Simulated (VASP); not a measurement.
# MnBi2Te4: structure and properties in VASP, part 2 of 8

What structure does MnBi2Te4 take at this level, and what are its properties? The start is a cell from a database of measured crystal structures.

VASP 6.6.1, plane waves and PAW; the level of theory is named at each step.

Still holding for the runs below: The cell holds one magnetic atom, so no antiferromagnetic order fits into it. Experiment finds antiferromagnetic order in this phase (below 24.5 K, arxiv:2002.07390), so this ferromagnetic run describes another state. The bonds form layers, held to each other by dispersion, which PBEsol lacks, so the spacing between them is unreliable.

So far: The starting structure; Relaxing cell and atoms (PBEsol + U).

### Step 2. Relaxing cell and atoms (PBEsol + U) (continued)

Level of this step: PBEsol, DFT+U (Mn d 5 eV), spin-polarised from a ferromagnetic start (one magnetic atom a cell); plane waves and PAW (Mn_pv, Bi_d, Te) (VASP).

The steps of the relaxation:

| step | energy less that of the first step (eV) | largest force (eV/Å) | pressure (GPa) | volume (Å³) |
| --- | --- | --- | --- | --- |
| 1 | 0.0000 | 0.3256 | -0.65 | 221.80 |
| 2 | -0.0177 | 0.2183 | 0.20 | 217.69 |
| 3 | -0.0181 | 0.1974 | 0.36 | 216.97 |
| 4 | -0.0238 | 0.0422 | 0.01 | 217.64 |
| 5 | -0.0238 | 0.0415 | 0.00 | 217.63 |
| 6 | -0.0241 | 0.0291 | 0.00 | 217.67 |
| 7 | -0.0242 | 0.0137 | -0.01 | 217.72 |
| 8 | -0.0242 | 0.0167 | -0.04 | 217.81 |
| 9 | -0.0243 | 0.0058 | -0.02 | 217.76 |

| conventional cell, symmetrised | before | after | change |
| --- | --- | --- | --- |
| a (Å) | 4.334 | 4.323 | -0.2 % |
| b (Å) | 4.334 | 4.323 | -0.2 % |
| c (Å) | 40.910 | 40.356 | -1.4 % |
| volume (Å³/atom) | 31.69 | 31.11 | -1.8 % |

The atoms that moved most (Å, as changes of fractional coordinates times the final cell):

| atom | dx | dy | dz | length |
| --- | --- | --- | --- | --- |
| Bi2 | 0.000 | 0.000 | -0.033 | 0.033 |
| Bi3 | 0.000 | 0.000 | 0.033 | 0.033 |
| Te4 | 0.000 | 0.000 | 0.018 | 0.018 |
| Te5 | 0.000 | 0.000 | -0.018 | 0.018 |

Final coordinates:

```xyz
7
Lattice="-4.3235 0.0000 0.0000 2.1617 -3.7442 0.0000 2.1617 1.2481 13.4520" Properties=species:S:1:pos:R:3 pbc="T T T"
Mn    0.0000    0.0000    0.0000
Bi   -2.1617   -1.2481    3.6620
Bi    2.1617   -1.2481    9.7900
Te    0.0000    0.0000    5.3975
Te    0.0000   -2.4962    8.0545
Te    0.0000    0.0000   11.8819
Te    0.0000   -2.4962    1.5701
```

This step gave:

| Item | Value |
| --- | --- |
| electrons | 67 |
| bands | 48 |
| irreducible k points | 32 |
| symmetry operations | 12 |
| free energy (TOTEN) | -31.86 eV |
| Fermi energy | 6.547 eV |
| pressure | -0.02433 GPa |
| moment of the cell, from the last line of the log | 5 μB |
| metallic | no |
| valence top at k | 0, 0, 0 |
| conduction bottom at k | 0, 0, 0 |
| least direct gap on the k-mesh, within one spin | 0.4245 eV |
| SCF cycles over all ionic steps | 72 |
| gap on the k-mesh | 0.4018 eV |

Spin moment in the PAW sphere by atom:

| atom | spin moment in the PAW sphere (μB) |
| --- | --- |
| Mn1 | 4.58 |
| Bi2 | 0.02 |
| Bi3 | 0.02 |
| Te4 | 0.02 |
| Te5 | 0.02 |
| Te6 | -0.01 |
| Te7 | -0.01 |

It ends with a largest force of 0.006 eV/Å and a pressure of -0.02 GPa. The volume lies -1.8 % from that of the database's start, which holds the thermal and zero-point expansion of its experiment.

### Step 3. Second relaxation

The basis stayed that of the start cell while the cell moved. A rerun from the cell reached resets it; the error of the finite cutoff stays.

The input, INCAR:

```
SYSTEM = MnBi2Te4
PREC = Accurate
ENCUT = 400
EDIFF = 1E-06
NELM = 100
ISMEAR = 0
SIGMA = 0.05
LREAL = .FALSE.
ALGO = Normal
GGA = PS
NBANDS = 48
ISPIN = 2
MAGMOM = 4 0 0 0 0 0 0
LDAU = .TRUE.
LDAUTYPE = 2
LDAUL = 2 -1 -1
LDAUU = 5 0 0
LDAUJ = 0 0 0
LDAUPRINT = 1
LASPH = .TRUE.
LMAXMIX = 4
LORBIT = 11
LWAVE = .FALSE.
LCHARG = .FALSE.
KPAR = 4
IBRION = 2
NSW = 60
ISIF = 3
EDIFFG = -0.01
```

The input, POSCAR:

```
MnBi2Te4
1.0
   -4.3234779363      0.0000000000      0.0000000000
    2.1617389681     -3.7442417255      0.0000000000
    2.1617389681      1.2480805752     13.4519635683
Mn Bi Te
1 2 4
Direct
    0.0000000000      0.0000000000      0.0000000000
    0.8481508342      0.4240754171      0.2722262512
    0.1518491658      0.5759245829      0.7277737488
    0.2674947544      0.1337473772      0.4012421316
    0.7325052456      0.8662526228      0.5987578684
    0.5888545561      0.2944272781      0.8832818342
    0.4111454439      0.7055727219      0.1167181658
```

The input, KPOINTS:

```
Automatic mesh
0
Gamma
6 6 6
0 0 0
```

The projector-augmented-wave data sets are Mn_pv, Bi_d and Te (PBE family, release 64).

The run is started by

```sh
$ mpirun -np 4 vasp_std
```

The program printed:

```text
[banner, memory and clock lines left out]
running    4 mpi-ranks, on    1 nodes
 distrk:  each k-point on    1 cores,    4 groups
 distr:  one band on    1 cores,    1 groups

 POSCAR found type information on POSCAR MnBiTe
 POSCAR found :  3 types and       7 ions
 [... a notice as in an earlier step ...]

 LDA part: xc-table for (Slater+PW92), standard interpolation
 POSCAR, INCAR and KPOINTS ok, starting setup
 FFT: planning ... GRIDC
 FFT: planning ... GRID_SOFT
 FFT: planning ... GRID
 WAVECAR not read
 entering main loop
       N       E                     dE             d eps       ncg     rms          rms(c)
DAV:   1     0.585835264970E+03    0.58584E+03   -0.26926E+04  6744   0.112E+03
DAV:   2     0.321707798417E+02   -0.55366E+03   -0.53012E+03  6312   0.332E+02
DAV:   3    -0.280288458775E+02   -0.60200E+02   -0.58174E+02  7552   0.125E+02
DAV:   4    -0.307480368112E+02   -0.27192E+01   -0.27050E+01  7208   0.280E+01
DAV:   5    -0.308705511884E+02   -0.12251E+00   -0.12250E+00  8624   0.593E+00    0.125E+01
DAV:   6    -0.313669162318E+02   -0.49637E+00   -0.11309E+01  6664   0.249E+01    0.137E+01
DAV:   7    -0.318531388490E+02   -0.48622E+00   -0.17799E+00  6984   0.559E+00    0.706E+00
DAV:   8    -0.318393742489E+02    0.13765E-01   -0.19533E-01  7584   0.273E+00    0.387E+00
DAV:   9    -0.318543296448E+02   -0.14955E-01   -0.58477E-02  6792   0.108E+00    0.120E+00
DAV:  10    -0.318561422547E+02   -0.18126E-02   -0.70100E-03  7536   0.532E-01    0.462E-01
DAV:  11    -0.318573906970E+02   -0.12484E-02   -0.14168E-03  7200   0.184E-01    0.190E-01
DAV:  12    -0.318579569368E+02   -0.56624E-03   -0.43338E-04  7136   0.899E-02    0.967E-02
DAV:  13    -0.318581738228E+02   -0.21689E-03   -0.22679E-04  6952   0.567E-02    0.388E-02
DAV:  14    -0.318582029020E+02   -0.29079E-04   -0.20172E-05  7336   0.215E-02    0.266E-02
DAV:  15    -0.318582336752E+02   -0.30773E-04   -0.15099E-05  6800   0.133E-02    0.158E-02
DAV:  16    -0.318582451338E+02   -0.11459E-04   -0.68672E-06  6824   0.904E-03    0.794E-03
DAV:  17    -0.318582466230E+02   -0.14892E-05   -0.78357E-07  4576   0.361E-03    0.504E-03
DAV:  18    -0.318582472818E+02   -0.65881E-06   -0.46722E-07  4800   0.290E-03
   1 F= -.31858247E+02 E0= -.31858247E+02  d E =-.318582E+02  mag=     5.0003
 curvature:   0.00 expect dE= 0.000E+00 dE for cont linesearch  0.000E+00
 trial: gam= 0.00000 g(F)=  0.336E-05 g(S)=  0.486E-04 ort = 0.000E+00 (trialstep = 0.100E+01)
 search vector abs. value=  0.520E-04
 reached required accuracy - stopping structural energy minimisation
```

Wall time 2.6 min (4 MPI ranks of Intel Xeon Platinum 8375C at 2.90GHz (Ice Lake), shared host); peak memory 2.1 GiB.

From OUTCAR (step 3):

```text
  LATTYP: Found a trigonal (rhomboedric) cell.
 ALAT       =    13.6815987491
 COS(alpha) =     0.9500698582

The static configuration has the point symmetry D_3d.

 Found     32 irreducible k-points:

   ENCUT  =  400.0 eV  29.40 Ry    5.42 a.u.   7.05  7.05 22.31*2*pi/ulx,y,z

   NELECT =      67.0000    total number of electrons

atom =   1  type =  1  l = 2

 onsite density matrix

spin component  1

  0.9366 -0.0000 -0.0000  0.0048 -0.0000
 -0.0000  0.9411  0.0000  0.0000  0.0048
 -0.0000  0.0000  0.9343 -0.0000 -0.0000
  0.0048  0.0000 -0.0000  0.9411 -0.0000
 -0.0000  0.0048 -0.0000 -0.0000  0.9366

spin component  2

  0.0333 -0.0000 -0.0000  0.0293 -0.0000
 -0.0000  0.0504 -0.0000  0.0000  0.0293
 -0.0000 -0.0000  0.0110 -0.0000 -0.0000
  0.0293  0.0000 -0.0000  0.0504  0.0000
 -0.0000  0.0293 -0.0000  0.0000  0.0333

 occupancies and eigenvectors

  o =  0.0110  v =  0.0000  0.0000  0.0000  0.0000  0.0000 -0.0000  0.0000 -1.0000  0.0000 -0.0000      0.0000  0.0000  0.0000  0.0000  0.0000  0.0000  0.0000  0.0000  0.0000  0.0000
  o =  0.0113  v =  0.0000  0.0000  0.0000  0.0000  0.0000 -0.5261 -0.4520 -0.0000  0.3946  0.6027      0.0000  0.0000  0.0000  0.0000  0.0000  0.0000  0.0000  0.0000  0.0000  0.0000
  o =  0.0113  v =  0.0000  0.0000  0.0000  0.0000  0.0000 -0.6027  0.3946  0.0000  0.4520 -0.5261      0.0000  0.0000  0.0000  0.0000  0.0000  0.0000  0.0000  0.0000  0.0000  0.0000
  o =  0.0724  v =  0.0000  0.0000  0.0000  0.0000  0.0000  0.1214 -0.7835  0.0000  0.1619 -0.5876      0.0000  0.0000  0.0000  0.0000  0.0000  0.0000  0.0000  0.0000  0.0000  0.0000
  o =  0.0724  v =  0.0000  0.0000  0.0000  0.0000  0.0000 -0.5876 -0.1619  0.0000 -0.7835 -0.1214      0.0000  0.0000  0.0000  0.0000  0.0000  0.0000  0.0000  0.0000  0.0000  0.0000
  o =  0.9336  v =  0.5761  0.3906  0.0000 -0.3633 -0.6193  0.0000  0.0000  0.0000  0.0000  0.0000      0.0000  0.0000  0.0000  0.0000  0.0000  0.0000  0.0000  0.0000  0.0000  0.0000
  o =  0.9336  v =  0.6193 -0.3633  0.0000 -0.3906  0.5761  0.0000  0.0000  0.0000  0.0000  0.0000      0.0000  0.0000  0.0000  0.0000  0.0000  0.0000  0.0000  0.0000  0.0000  0.0000
  o =  0.9343  v =  0.0000 -0.0000 -1.0000 -0.0000  0.0000  0.0000  0.0000  0.0000  0.0000  0.0000      0.0000  0.0000  0.0000  0.0000  0.0000  0.0000  0.0000  0.0000  0.0000  0.0000
  o =  0.9441  v =  0.1312 -0.8198  0.0000  0.2081 -0.5171  0.0000  0.0000  0.0000  0.0000  0.0000      0.0000  0.0000  0.0000  0.0000  0.0000  0.0000  0.0000  0.0000  0.0000  0.0000
  o =  0.9441  v = -0.5171 -0.2081  0.0000 -0.8198 -0.1312  0.0000  0.0000  0.0000  0.0000  0.0000      0.0000  0.0000  0.0000  0.0000  0.0000  0.0000  0.0000  0.0000  0.0000  0.0000

 E-fermi :   6.5469

 spin component 1
 k-point     1 :       0.0000    0.0000    0.0000
  band No.  band energies     occupation
    ...
     32       5.4247      1.00000
     33       5.4247      1.00000
     34       5.5304      1.00000
     35       5.5304      1.00000
     36       6.3225      1.00000
     37       6.7470      0.00000
     38       7.5155      0.00000
     39       7.5155      0.00000
     40       7.6059      0.00000
     41       7.7276      0.00000
    ...

 k-point     2 :       0.1667    0.0000    0.0000
  band No.  band energies     occupation
    ...
     32       5.0881      1.00000
     33       5.2076      1.00000
     34       5.5344      1.00000
     35       5.5969      1.00000
     36       5.8783      1.00000
     37       7.0172      0.00000
     38       7.7712      0.00000
     39       7.9301      0.00000
     40       8.1719      0.00000
     41       8.2562      0.00000
    ...

 k-point     3 :       0.3333    0.0000    0.0000
  band No.  band energies     occupation
    ...
     32       3.7826      1.00000
     33       4.5594      1.00000
     34       5.0074      1.00000
     35       5.6034      1.00000
     36       5.6212      1.00000
     37       7.2516      0.00000
     38       7.6758      0.00000
     39       7.9493      0.00000
     40       8.2942      0.00000
     41       8.8344      0.00000
    ...

 k-point     4 :       0.5000    0.0000    0.0000
  band No.  band energies     occupation
    ...
     32       4.0466      1.00000
     33       4.1896      1.00000
     34       4.2114      1.00000
     35       5.1881      1.00000
     36       5.6815      1.00000
     37       7.1714      0.00000
     38       7.3711      0.00000
     39       7.7001      0.00000
     40       8.4320      0.00000
     41       9.1755      0.00000
    ...

  Total       -0.0406958     -0.0406958     -0.0611454     -0.0000000     -0.0000000      0.0000000
  in kB       -0.2994176     -0.2994176     -0.4498748     -0.0000000     -0.0000000      0.0000000
  external PRESSURE =      -0.3495700 kB  Pullay stress =       0.0000000 kB

  energy-cutoff  :      400.00
  volume of cell :      217.76
      direct lattice vectors                 reciprocal lattice vectors
    -4.323477936  0.000000000  0.000000000    -0.231295271 -0.133538387  0.049559060
     2.161738968 -3.744241725  0.000000000     0.000000000 -0.267076774  0.024779530
     2.161738968  1.248080575 13.451963568     0.000000000  0.000000000  0.074338590

 POSITION                                       TOTAL-FORCE (eV/Angst)
 -----------------------------------------------------------------------------------
      0.00000      0.00000      0.00000         0.000000      0.000000     -0.000000
     -2.16174     -1.24808      3.66198         0.000000     -0.000000     -0.005676
      2.16174     -1.24808      9.78999        -0.000000      0.000000      0.005676
     -0.00000      0.00000      5.39749        -0.000000      0.000000      0.001602
     -0.00000     -2.49616      8.05447         0.000000     -0.000000     -0.001602
      0.00000     -0.00000     11.88188        -0.000000      0.000000      0.000124
     -0.00000     -2.49616      1.57009         0.000000     -0.000000     -0.000124
 -----------------------------------------------------------------------------------
    total drift:                               -0.000000      0.000000     -0.000000

  FREE ENERGIE OF THE ION-ELECTRON SYSTEM (eV)
  ---------------------------------------------------
  free  energy   TOTEN  =       -31.8582472818 eV

  energy  without entropy=      -31.8582472818  energy(sigma->0) =      -31.85824728

 total charge
# of ion       s       p       d       tot
------------------------------------------
    1        0.244   6.156   4.852  11.253
    2        1.593   1.141   9.949  12.682
    3        1.593   1.141   9.949  12.682
    4        1.406   1.913   0.027   3.346
    5        1.406   1.913   0.027   3.346
    6        1.371   2.020   0.023   3.414
    7        1.371   2.020   0.023   3.414
--------------------------------------------------
tot          8.984  16.304  24.849  50.137

[... 5 parts as in an earlier step ...]

[... 11 further parts left out ...]
```

Little changed from the start: no atom moved by 0.005 Å and no cell edge by 0.1 %.

Numbers from this step:

| Property | Result |
| --- | --- |
| pressure | -0.03496 GPa |
| moment of the cell, from the last line of the log | 5.000 μB |
| SCF cycles over all ionic steps | 18 |
| gap on the k-mesh | 0.4017 eV |

It ends with a largest force of 0.006 eV/Å and a pressure of -0.03 GPa. The volume moved by under 0.01 %: the run met its threshold at the first step.

(Part 2 of 8 ends here.)

[Lines on the potential files, build, host, timing and source positions are cut from VASP's logs without a mark.]

[Logs are printed without paths, hosts, clocks, repeated set-up lines and the standing remarks that a program may print on its own settings, such as how far it seeks lower states.]

[Hosts, paths, dates, database ids (printed as entryN), source tags and the programs' standing remarks are cut or masked in the printed files.]

[A measured line is paired with the nearest computed mode of its activity, which favours agreement.]

[In band tables of VASP the shares of atoms and orbitals are scaled to a sum of 1 inside the atoms' spheres.]
